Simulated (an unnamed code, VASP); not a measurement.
## SnS2 (Berndtite-2T) in two plane-wave programs

Aim: how closely do two programs agree when they are given the same cell, functional and k mesh? Of the first pair: The structure shown is the end of the unnamed-code relaxation below.

Program: the unnamed code. Level of theory: plane waves, with VASP 6.6.1 beside it; PBEsol with D3(BJ). Results are calculated unless marked as measured.

### 1. Set-up

The structure is trigonal, space group P-3m1 (No. 164). Conventional cell: a = 3.646 Å, b = 3.646 Å, c = 5.843 Å, α = 90.00°, β = 90.00°, γ = 120.00°. Nearest to S lie 3 Sn at 2.57 Å. Nearest to Sn lie 6 S at 2.57 Å. Farther neighbours and most contacts between anions are not listed.

### 2. The unnamed code: relaxation, PBEsol with D3(BJ)

The unnamed code runs on its PAW soft_1 files.

This run makes the geometry at which the two programs are then compared.

input.yaml reads:

```yaml
crystal:
  lattice:
    - [3.6640424137, 0.0, 0.0]
    - [-1.8320212069, 3.1731538108, 0.0]
    - [0.0, 0.0, 5.7860740535]
  atoms:
    - { symbol: S, position: [0.3333333333, 0.6666666667, 0.2563995536] }
    - { symbol: S, position: [0.6666666667, 0.3333333333, 0.7436004464] }
    - { symbol: Sn, position: [0.0, 0.0, 0.0] }
kpoints:
  mp_grid: { grid: [12, 12, 8] }
hamiltonian:
  xc: pbesol
  dispersion: d3bj
  pseudopotentials: { kind: paw, paw: { folder: soft_1 }, xc_functional: pbe }
scf:
  occupations: { method: gaussian, width: 0.02 }
output:
  forces: true
  stress: true
  eigenvalues: true
relax:
  adjacent_minimum: "off"
  f_tol: 0.001
  max_steps: 60
  cell: { stress_tol: 0.01, fix: [volume] }
```

Command:

```sh
$ dft run input.yaml --threads 4 --pin off --max-ram 10240MiB --backend cpu --events-out ev --progress --plain --runs-dir out
```

Numbers of over 12 decimals in the logs are rounded to 6 here.

Log:

```text
Engine: dft, x86_64-unknown-linux-gnu
Pseudopotentials: kind: paw
Pseudopotential: S, paw, valence charge 6, recommended cutoff 420 eV (normal), soft_1/S.paw
Pseudopotential: Sn, paw, valence charge 14, recommended cutoff 420 eV (normal), soft_1/Sn.paw
Functional definition: PBEsol
  exchange = pbesol_x
  correlation = pbesol_c
Crystal: 3 atoms, lattice volume = 67.272 Å³
Basis set: ecut = 420 eV, 1303 PW (Γ), exchange–correlation on 50×50×80 points (8 copies of the dense FFT grid, shifted against one another)
Bands: 17, of which v1, the nominal top of the filled ones, is band 13 counted from 1 (12 counted from 0)
Symmetry: 12 space group operations
Space group: P-3m1 (ITA 164), of the structure as read, at distance tolerance 4.1e-5 Å
k-points: 131 of 1152
Non-local potential: S, projectors of the file, l = 0: 2, l = 1: 2, l = 2: 1
Non-local potential: Sn, projectors of the file, l = 0: 2, l = 1: 2, l = 2: 2, l = 3: 1
PAW form: soft (Blöchl's): semilocal exchange-correlation on the pseudo side does not see the compensation charge
PAW frozen core: S, regenerated for the run's functional, and the local potential with it (the file was generated under x = pbe(κ = 0.804, μ = 0.219515), c = pbe(β = 0.066725))
PAW frozen core: Sn, regenerated for the run's functional, and the local potential with it (the file was generated under x = pbe(κ = 0.804, μ = 0.219515), c = pbe(β = 0.066725))
PAW one-centre angular grid: S, 110 points (default); XC on 64 Gauss nodes
PAW one-centre angular grid: Sn, 590 points (default); XC on 64 Gauss nodes
Initial density: superposition of atomic densities (chi_scale 0.1, normalization cell, long waves kept (reshape's long-wave potential 0.07 eV rms))
Initial wavefunctions: pseudopotential atomic-orbital guess
Functional: x = pbesol(κ = 0.804, μ = 0.123457), c = pbesol(β = 0.046)
SCF iter   1: F=—  HF=-7721.966719 eV  |F-HF|=—  |Δ(HF+E_count)|=         —  Δρ=3.04e-2  dr2=7.62e-1  ethr=3.10e-3  ⟨swp⟩=7.1  Hψ=13979  notcnv=0
preconditioner: auto → Resta (q_TF=auto, 2.329 Å⁻¹)  ε∞=3.1  [insulator: Δε(μ)=1.258 eV  Ē_g=16.064 eV  σ=0.020 eV  W_gap=1.00  n_scr=22 (ndim 8)  ℏωp=23.1 eV  f_vac=0.003  D(μ)=0.00/eV (n_scr^D=0)  ε∞_Penn≈3.1]
SCF iter   2: F=—  HF=-7721.789760 eV  |F-HF|=—  |Δ(HF+E_count)|=   1.77e-1  Δρ=1.61e-2  dr2=1.67e-1  ethr=2.93e-3  ⟨swp⟩=2.0  Hψ=3793  notcnv=0
SCF iter   3: F=—  HF=-7721.755094 eV  |F-HF|=—  |Δ(HF+E_count)|=   3.47e-2  Δρ=3.11e-3  dr2=5.26e-3  ethr=6.41e-4  ⟨swp⟩=2.0  Hψ=3397  notcnv=0
SCF iter   4: F=—  HF=-7721.756152 eV  |F-HF|=—  |Δ(HF+E_count)|=   1.06e-3  Δρ=6.14e-4  dr2=4.35e-4  ethr=2.02e-5  ⟨swp⟩=2.7  Hψ=4383  notcnv=0
SCF iter   5: F=—  HF=-7721.756138 eV  |F-HF|=—  |Δ(HF+E_count)|=   1.46e-5  Δρ=2.08e-4  dr2=4.27e-5  ethr=1.67e-6  ⟨swp⟩=2.3  Hψ=3908  notcnv=0
SCF iter   6: F=—  HF=-7721.756186 eV  |F-HF|=—  |Δ(HF+E_count)|=   4.83e-5  Δρ=5.49e-5  dr2=3.87e-6  ethr=1.64e-7  ⟨swp⟩=2.1  Hψ=3260  notcnv=0
SCF iter   7: F=-7721.756187 eV  HF=-7721.756187 eV  |F-HF|=1.10e-7  |Δ(HF+E_count)|=   3.78e-7  Δρ=7.23e-6  dr2=5.90e-8  ethr=3.85e-10  ⟨swp⟩=6.0  Hψ=12629  notcnv=0
SCF 1 converged in 7 iterations: F = -7721.756187 eV  dr2 = 5.90e-8
  greatest PAW one-centre occupation: 0.994 electrons in one spin orbital (limit 2), on the Sn atom at site 2 (counted from 0), in its partial waves of l = 2
relax step   1: F+E_penalty+E_count = -7721.75618666 eV  Δ(F+E_penalty+E_count) = +0.000e0 eV  max|allowed force component| = 1.746e-1 eV/Å  Δτ_max = 0.0000 Å  P = -2.700 GPa  Ω = 67.272 Å³  fix = [volume]  reactions: volume -2.700 GPa  (7 SCF iters, dr2 threshold 1.00e-7 eV, accepted)
[...]
relax step   3: F+E_penalty+E_count = -7721.76056489 eV  Δ(F+E_penalty+E_count) = -3.882e-3 eV  max|allowed force component| = 1.053e-3 eV/Å  Δτ_max = 0.0159 Å  P = -1.664 GPa  Ω = 67.272 Å³  energy of the carried Pulay correction = +2.379e-18 eV  fix = [volume]  reactions: volume -1.664 GPa  (5 SCF iters, dr2 threshold 3.00e-7 eV, accepted)
[...]
relax step   4: F+E_penalty+E_count = -7721.76060600 eV  Δ(F+E_penalty+E_count) = -4.110e-5 eV  max|allowed force component| = 1.308e-3 eV/Å  Δτ_max = 0.0010 Å  P = -1.610 GPa  Ω = 67.272 Å³  energy of the carried Pulay correction = -4.758e-18 eV  fix = [volume]  reactions: volume -1.610 GPa  (4 SCF iters, dr2 threshold 1.70e-8 eV, accepted)
[...]
relax step   5: F+E_penalty+E_count = -7721.76060758 eV  Δ(F+E_penalty+E_count) = -1.586e-6 eV  max|allowed force component| = 8.705e-6 eV/Å  Δτ_max = 0.0003 Å  P = -1.593 GPa  Ω = 67.272 Å³  energy of the carried Pulay correction = +2.379e-18 eV  fix = [volume]  reactions: volume -1.593 GPa  (4 SCF iters, dr2 threshold 3.83e-10 eV, accepted)
[...]
relax step   6: F+E_penalty+E_count = -7721.76060957 eV  Δ(F+E_penalty+E_count) = -1.989e-6 eV  max|allowed force component| = 1.264e-5 eV/Å  Δτ_max = 0.0000 Å  P = -1.593 GPa  Ω = 67.272 Å³  fix = [volume]  reactions: volume -1.593 GPa  stress off target by 1.27e-3 GPa on what of the cell is left free  SCF on the basis re-selected at this cell (its energy is not comparable with the rows above)  (6 SCF iters)
basis re-selected at this cell: Δ(F+E_penalty+E_count) = -1.989e-6 eV, ΔP = -0.000 GPa vs the last step (what re-selecting the basis moved, of the pressure what is left beyond the Pulay correction that the steps carried, after the strain that the cell walked since its last selection, with what the two solves' SCF thresholds leave and, on support functions, any second-order correction that the steps lacked; it is no m [...]
SCF converged after 6 iterations
Free energy (F): -7721.760610 eV
Harris-Foulkes:  -7721.760610 eV  (|F-HF|=9.09e-13)
Internal energy: -7721.760610 eV  (E = F + TS)
E sigma→0 (E₀):  -7721.760610 eV
Fermi energy:    7.300957 eV
--- Per-component energies (eV) ---
  E_band       = -116.551397
  E_kinetic    = 379.453445
  E_local      = -1729.160209  (includes V_loc(G=0)·N_el)
  E_nonlocal   = 216.855984
  E_hartree    = 803.648071
  E_xc         = -299.832299
  E_vxc        = -244.604566  (∫ρ·V_xc dr)
  E_paw        = -5482.949404  (= ΣΔE_a)
  E_vpaw       = -346.392482  (= ΣTr[D̂ρ^β])
  E_aug_tail   = 0.000292  (compensation charges beyond the density's cutoff)
  E_ewald      = -1609.322690
  E_disp       = -0.862537  (pairwise vdW)
  E_core_change = 0.408738  (= ΣΔE_core)
  E_smearing   = -0.000000  (= −TS)
  E_closure    = -0.000000  (closes the sum)
  Σ components = -7721.760610   (vs F -7721.760610, Δ=0.00e0)
--- Forces (eV/Å), atoms counted from 1 ---
  atom   1  S      0.00000000    -0.00000000     0.00001264
  atom   2  S      0.00000000     0.00000000    -0.00001264
  atom   3  Sn     0.00000000    -0.00000000     0.00000000
  max |Σ_I F_I| component: 3.70e-17 eV/Å
--- Stress (GPa, compression-positive) ---
       -1.593309       0.000000      -0.000000
       -0.000000      -1.593309      -0.000000
       -0.000000      -0.000000      -1.591410
  P = ⅓ Tr σ = -1.5927 GPa (-15.927 kbar)
--- Band table (eV; the first three rows and the last of 131) ---
  k-point 0: bands = [... 9 lower, 5.9660, 6.2346, 6.2346, 6.6508, 8.4296, 10.1175, 11.9598, 11.9598]
  k-point 1: bands = [... 9 lower, 5.9460, 6.2630, 6.2630, 6.2881, 8.7062, 10.1319, 11.9158, 11.9158]
  k-point 2: bands = [... 9 lower, 5.9084, 5.9084, 6.3207, 6.3207, 9.1751, 10.1649, 11.8134, 11.8134]
  k-point 130: bands = [... 9 lower, 2.4548, 2.9502, 6.2796, 6.2796, 9.6284, 11.8147, 11.8147, 13.5617]
--- Relaxed structure (5 steps of the walk, 5 accepted, 1 SCFs on fresh bases) ---
  F+E_penalty+E_count = -7721.76060957 eV   max|allowed force component| = 1.264e-5 eV/Å   (the final SCF, on the basis selected at the relaxed cell)
  cell:  # Å, volume = 67.2722 Å³
    - [3.646283, 2.872770063668412e-11, 9.906470409578553e-19]
    - [-1.823142, 3.157774, -9.906470409578424e-19]
    - [1.5643806737782147e-18, -9.031956031044439e-19, 5.842574]
  atoms:
    - { symbol: S, position: [0.333333, 0.666667, 0.252319] }
    - { symbol: S, position: [0.666667, 0.333333, 0.747681] }
    - { symbol: Sn, position: [0, 0, 0] }
```

Elapsed: 23 s, on 4 threads of AMD EPYC (Zen 3), shared host; peak memory 0.48 GiB.

### 3. VASP: single point, PBEsol with D3(BJ), cell relaxed in part, pair 1

The same cell, functional, mesh and smearing now go to VASP, with its own data sets.

Lines of VASP's logs that name or quote its potential files are left out.

INCAR reads:

```
SYSTEM = SnS2
PREC = Accurate
ENCUT = 500
EDIFF = 1E-06
NELM = 120
ISMEAR = 0
SIGMA = 0.02
LREAL = .FALSE.
ALGO = Normal
GGA = PS
IVDW = 12
NBANDS = 19
LORBIT = 11
LWAVE = .FALSE.
LCHARG = .FALSE.
ISIF = 2
LASPH = .TRUE.
GGA_COMPAT = .FALSE.
EFERMI = MIDGAP
KPAR = 2
```

POSCAR reads:

```
SnS2
1.0
    3.6462831403      0.0000000000      0.0000000000
   -1.8231415702      3.1577738289      0.0000000000
    0.0000000000      0.0000000000      5.8425736205
S Sn
2 1
Direct
    0.3333333333      0.6666666667      0.2523190862
    0.6666666667      0.3333333333      0.7476809138
    0.0000000000      0.0000000000      0.0000000000
```

KPOINTS reads:

```
Automatic mesh
0
Gamma
12 12 8
0 0 0
```

PAW data sets: S and Sn_d (PBE family, release 64).

Command:

```sh
$ mpirun -np 2 vasp_std
```

Log:

```text
[banner, memory and clock lines left out]
running    2 mpi-ranks, on    1 nodes
 distrk:  each k-point on    1 cores,    2 groups
 distr:  one band on    1 cores,    1 groups

 POSCAR found type information on POSCAR S Sn
 POSCAR found :  2 types and       3 ions
|                                                                             |
|               ----> ADVICE to this user running VASP <----                  |
|                                                                             |
|     You enforced a specific xc type in the INCAR file but a different       |
|     [... a line on the potential file left out ...]
|     I HOPE YOU KNOW WHAT YOU ARE DOING!                                     |
|                                                                             |

 LDA part: xc-table for (Slater+PW92), standard interpolation
 POSCAR, INCAR and KPOINTS ok, starting setup
 FFT: planning ... GRIDC
 FFT: planning ... GRID_SOFT
 FFT: planning ... GRID
 WAVECAR not read
 entering main loop
       N       E                     dE             d eps       ncg     rms          rms(c)
DAV:   1     0.205498373347E+03    0.20550E+03   -0.12279E+04  5059   0.160E+03
DAV:   2     0.899096541779E+01   -0.19651E+03   -0.18989E+03  5342   0.400E+02
DAV:   3    -0.138820484419E+02   -0.22873E+02   -0.22311E+02  6147   0.119E+02
DAV:   4    -0.146981906133E+02   -0.81614E+00   -0.81427E+00  6139   0.232E+01
DAV:   5    -0.147203757954E+02   -0.22185E-01   -0.22182E-01  7245   0.394E+00    0.864E+00
DAV:   6    -0.143033419064E+02    0.41703E+00   -0.83883E-01  7636   0.109E+01    0.600E+00
DAV:   7    -0.142700651712E+02    0.33277E-01   -0.26058E-01  6592   0.366E+00    0.159E+00
DAV:   8    -0.142670025256E+02    0.30626E-02   -0.26908E-02  6719   0.166E+00    0.626E-01
DAV:   9    -0.142669868152E+02    0.15710E-04   -0.21160E-03  5650   0.353E-01    0.147E-01
DAV:  10    -0.142669825114E+02    0.43038E-05   -0.28768E-04  6649   0.114E-01    0.725E-02
DAV:  11    -0.142670036040E+02   -0.21093E-04   -0.37301E-05  5525   0.376E-02    0.129E-02
DAV:  12    -0.142670049040E+02   -0.12999E-05   -0.20333E-06  5560   0.107E-02    0.115E-02
DAV:  13    -0.142670058451E+02   -0.94113E-06   -0.16519E-06  4462   0.978E-03
   1 F= -.15129304E+02 E0= -.15129304E+02  d E =0.000000E+00
```

From OUTCAR (step 3):

```text
ion  position               nearest neighbor table
   1  0.333  0.667  0.252-   3 2.57   3 2.57   3 2.57
   2  0.667  0.333  0.748-   3 2.57   3 2.57   3 2.57
   3  0.000  0.000  0.000-   1 2.57   2 2.57   2 2.57   1 2.57   2 2.57   1 2.57

  LATTYP: Found a hexagonal cell.
 ALAT       =     3.6462831403
 C/A-ratio  =     1.6023367895

 Subroutine GETGRP returns: Found 12 space group operations
 (whereof 12 operations were pure point group operations)

The static configuration has the point symmetry D_3d.

 Found    131 irreducible k-points:

   k-points           NKPTS =    131   k-points in BZ     NKDIM =    131   number of bands    NBANDS=     19

   dimension x,y,z NGX =    28 NGY =   28 NGZ =   48
   dimension x,y,z NGXF=    56 NGYF=   56 NGZF=   96

   ENCUT  =  500.0 eV  36.75 Ry    6.06 a.u.   6.65  6.65 10.65*2*pi/ulx,y,z

   NELECT =      26.0000    total number of electrons

 k-points in reciprocal lattice and weights: Automatic mesh
   0.00000000  0.00000000  0.00000000       0.001
   0.08333333 -0.00000000  0.00000000       0.005
   0.16666667 -0.00000000  0.00000000       0.005
   0.25000000  0.00000000  0.00000000       0.005
   0.33333333 -0.00000000  0.00000000       0.005
   0.41666667 -0.00000000  0.00000000       0.005
   0.50000000  0.00000000  0.00000000       0.003
   0.08333333  0.08333333  0.00000000       0.005
   0.16666667  0.08333333  0.00000000       0.010
[...]
0.33333333  0.25000000  0.50000000       0.010
   0.33333333  0.33333333  0.50000000       0.002

 average (electrostatic) potential at core
       1 -85.7554       2 -85.7554       3-101.4687

 E-fermi :   5.4280

 k-point     1 :       0.0000    0.0000    0.0000
  band No.  band energies     occupation
    ...
      9       4.0980      2.00000
     10       4.0980      2.00000
     11       4.3663      2.00000
     12       4.3663      2.00000
     13       4.7675      2.00000
     14       6.5817      0.00000
     15       8.2610      0.00000
     16      10.1070      0.00000
     17      10.1070      0.00000
     18      13.6356      0.00000
    ...

 k-point     2 :       0.0833   -0.0000    0.0000
  band No.  band energies     occupation
    ...
      9       3.3533      2.00000
     10       3.7893      2.00000
     11       4.0760      2.00000
     12       4.5265      2.00000
     13       4.7751      2.00000
     14       7.0644      0.00000
     15       8.6783      0.00000
     16       9.8807      0.00000
     17      10.2549      0.00000
     18      13.5149      0.00000
    ...

 k-point     3 :       0.1667   -0.0000    0.0000
  band No.  band energies     occupation
    ...
      9       2.1786      2.00000
     10       3.3119      2.00000
     11       3.3143      2.00000
     12       4.6183      2.00000
     13       4.7204      2.00000
     14       7.5737      0.00000
     15       9.0959      0.00000
     16      10.1322      0.00000
     17      10.5808      0.00000
     18      12.5200      0.00000
    ...

 Edisp (eV)   -0.86230

  Total      -0.70354    -0.70354    -0.69074     0.00000     0.00000     0.00000
  in kB     -16.75575   -16.75575   -16.45086     0.00000     0.00000     0.00000
  external pressure =      -16.65 kB  Pullay stress =        0.00 kB

  energy-cutoff  :      500.00
  volume of cell :       67.27
      direct lattice vectors                 reciprocal lattice vectors
     3.646283140  0.000000000  0.000000000     0.274251878  0.158339396  0.000000000
    -1.823141570  3.157773829  0.000000000     0.000000000  0.316678792  0.000000000
     0.000000000  0.000000000  5.842573620     0.000000000  0.000000000  0.171157450

 POSITION                                       TOTAL-FORCE (eV/Angst)
 -----------------------------------------------------------------------------------
     -0.00000      2.10518      1.47419        -0.000000      0.000000     -0.000150
      1.82314      1.05259      4.36838        -0.000000      0.000000      0.000150
      0.00000      0.00000      0.00000         0.000000      0.000000      0.000000
 -----------------------------------------------------------------------------------
    total drift:                               -0.000000     -0.000000     -0.000000

  FREE ENERGIE OF THE ION-ELECTRON SYSTEM (eV)
  ---------------------------------------------------
  free  energy   TOTEN  =       -15.1293038037 eV

  energy  without entropy=      -15.1293038037  energy(sigma->0) =      -15.12930380

 total charge
# of ion       s       p       d       tot
------------------------------------------
    1        1.361   2.314   0.000   3.675
    2        1.361   2.314   0.000   3.675
    3        1.022   1.060  10.150  12.232
--------------------------------------------------
tot          3.744   5.687  10.150  19.581

[... 3 further parts left out ...]
```

The run ends at a pressure of -1.67 GPa, with forces up to 1.5e-4 eV/Å.

### 4. Comparison

Known differences besides the potentials themselves: the cutoff is 420 eV in the unnamed code and 500 eV in VASP; the unnamed code makes its cores anew for this functional, VASP keeps those of its PBE data sets; the unnamed code's pressure holds a Pulay correction, VASP's none. Total energies have different zeros and are not compared.

Compared:

```
              quantity  unnamed  VASP  difference
        pressure (GPa)   -1.59  -1.67       +0.07
gap on the k mesh (eV)   1.287  1.298      -0.011
```

A gap on the mesh is an upper bound, since the band edges may lie between its points.

(Part 1 of 2 ends here.)

[Lines on the potential files, build, host, timing and source positions are cut from VASP's logs without a mark.]

[Logs are printed without paths, hosts, clocks, repeated set-up lines and the standing remarks that a program may print on its own settings, such as how far it seeks lower states.]

[Hosts, paths, dates, database ids (printed as entryN), source tags and the programs' standing remarks are cut or masked in the printed files.]

[VASP runs that did not converge can be left out without a line of their own.]
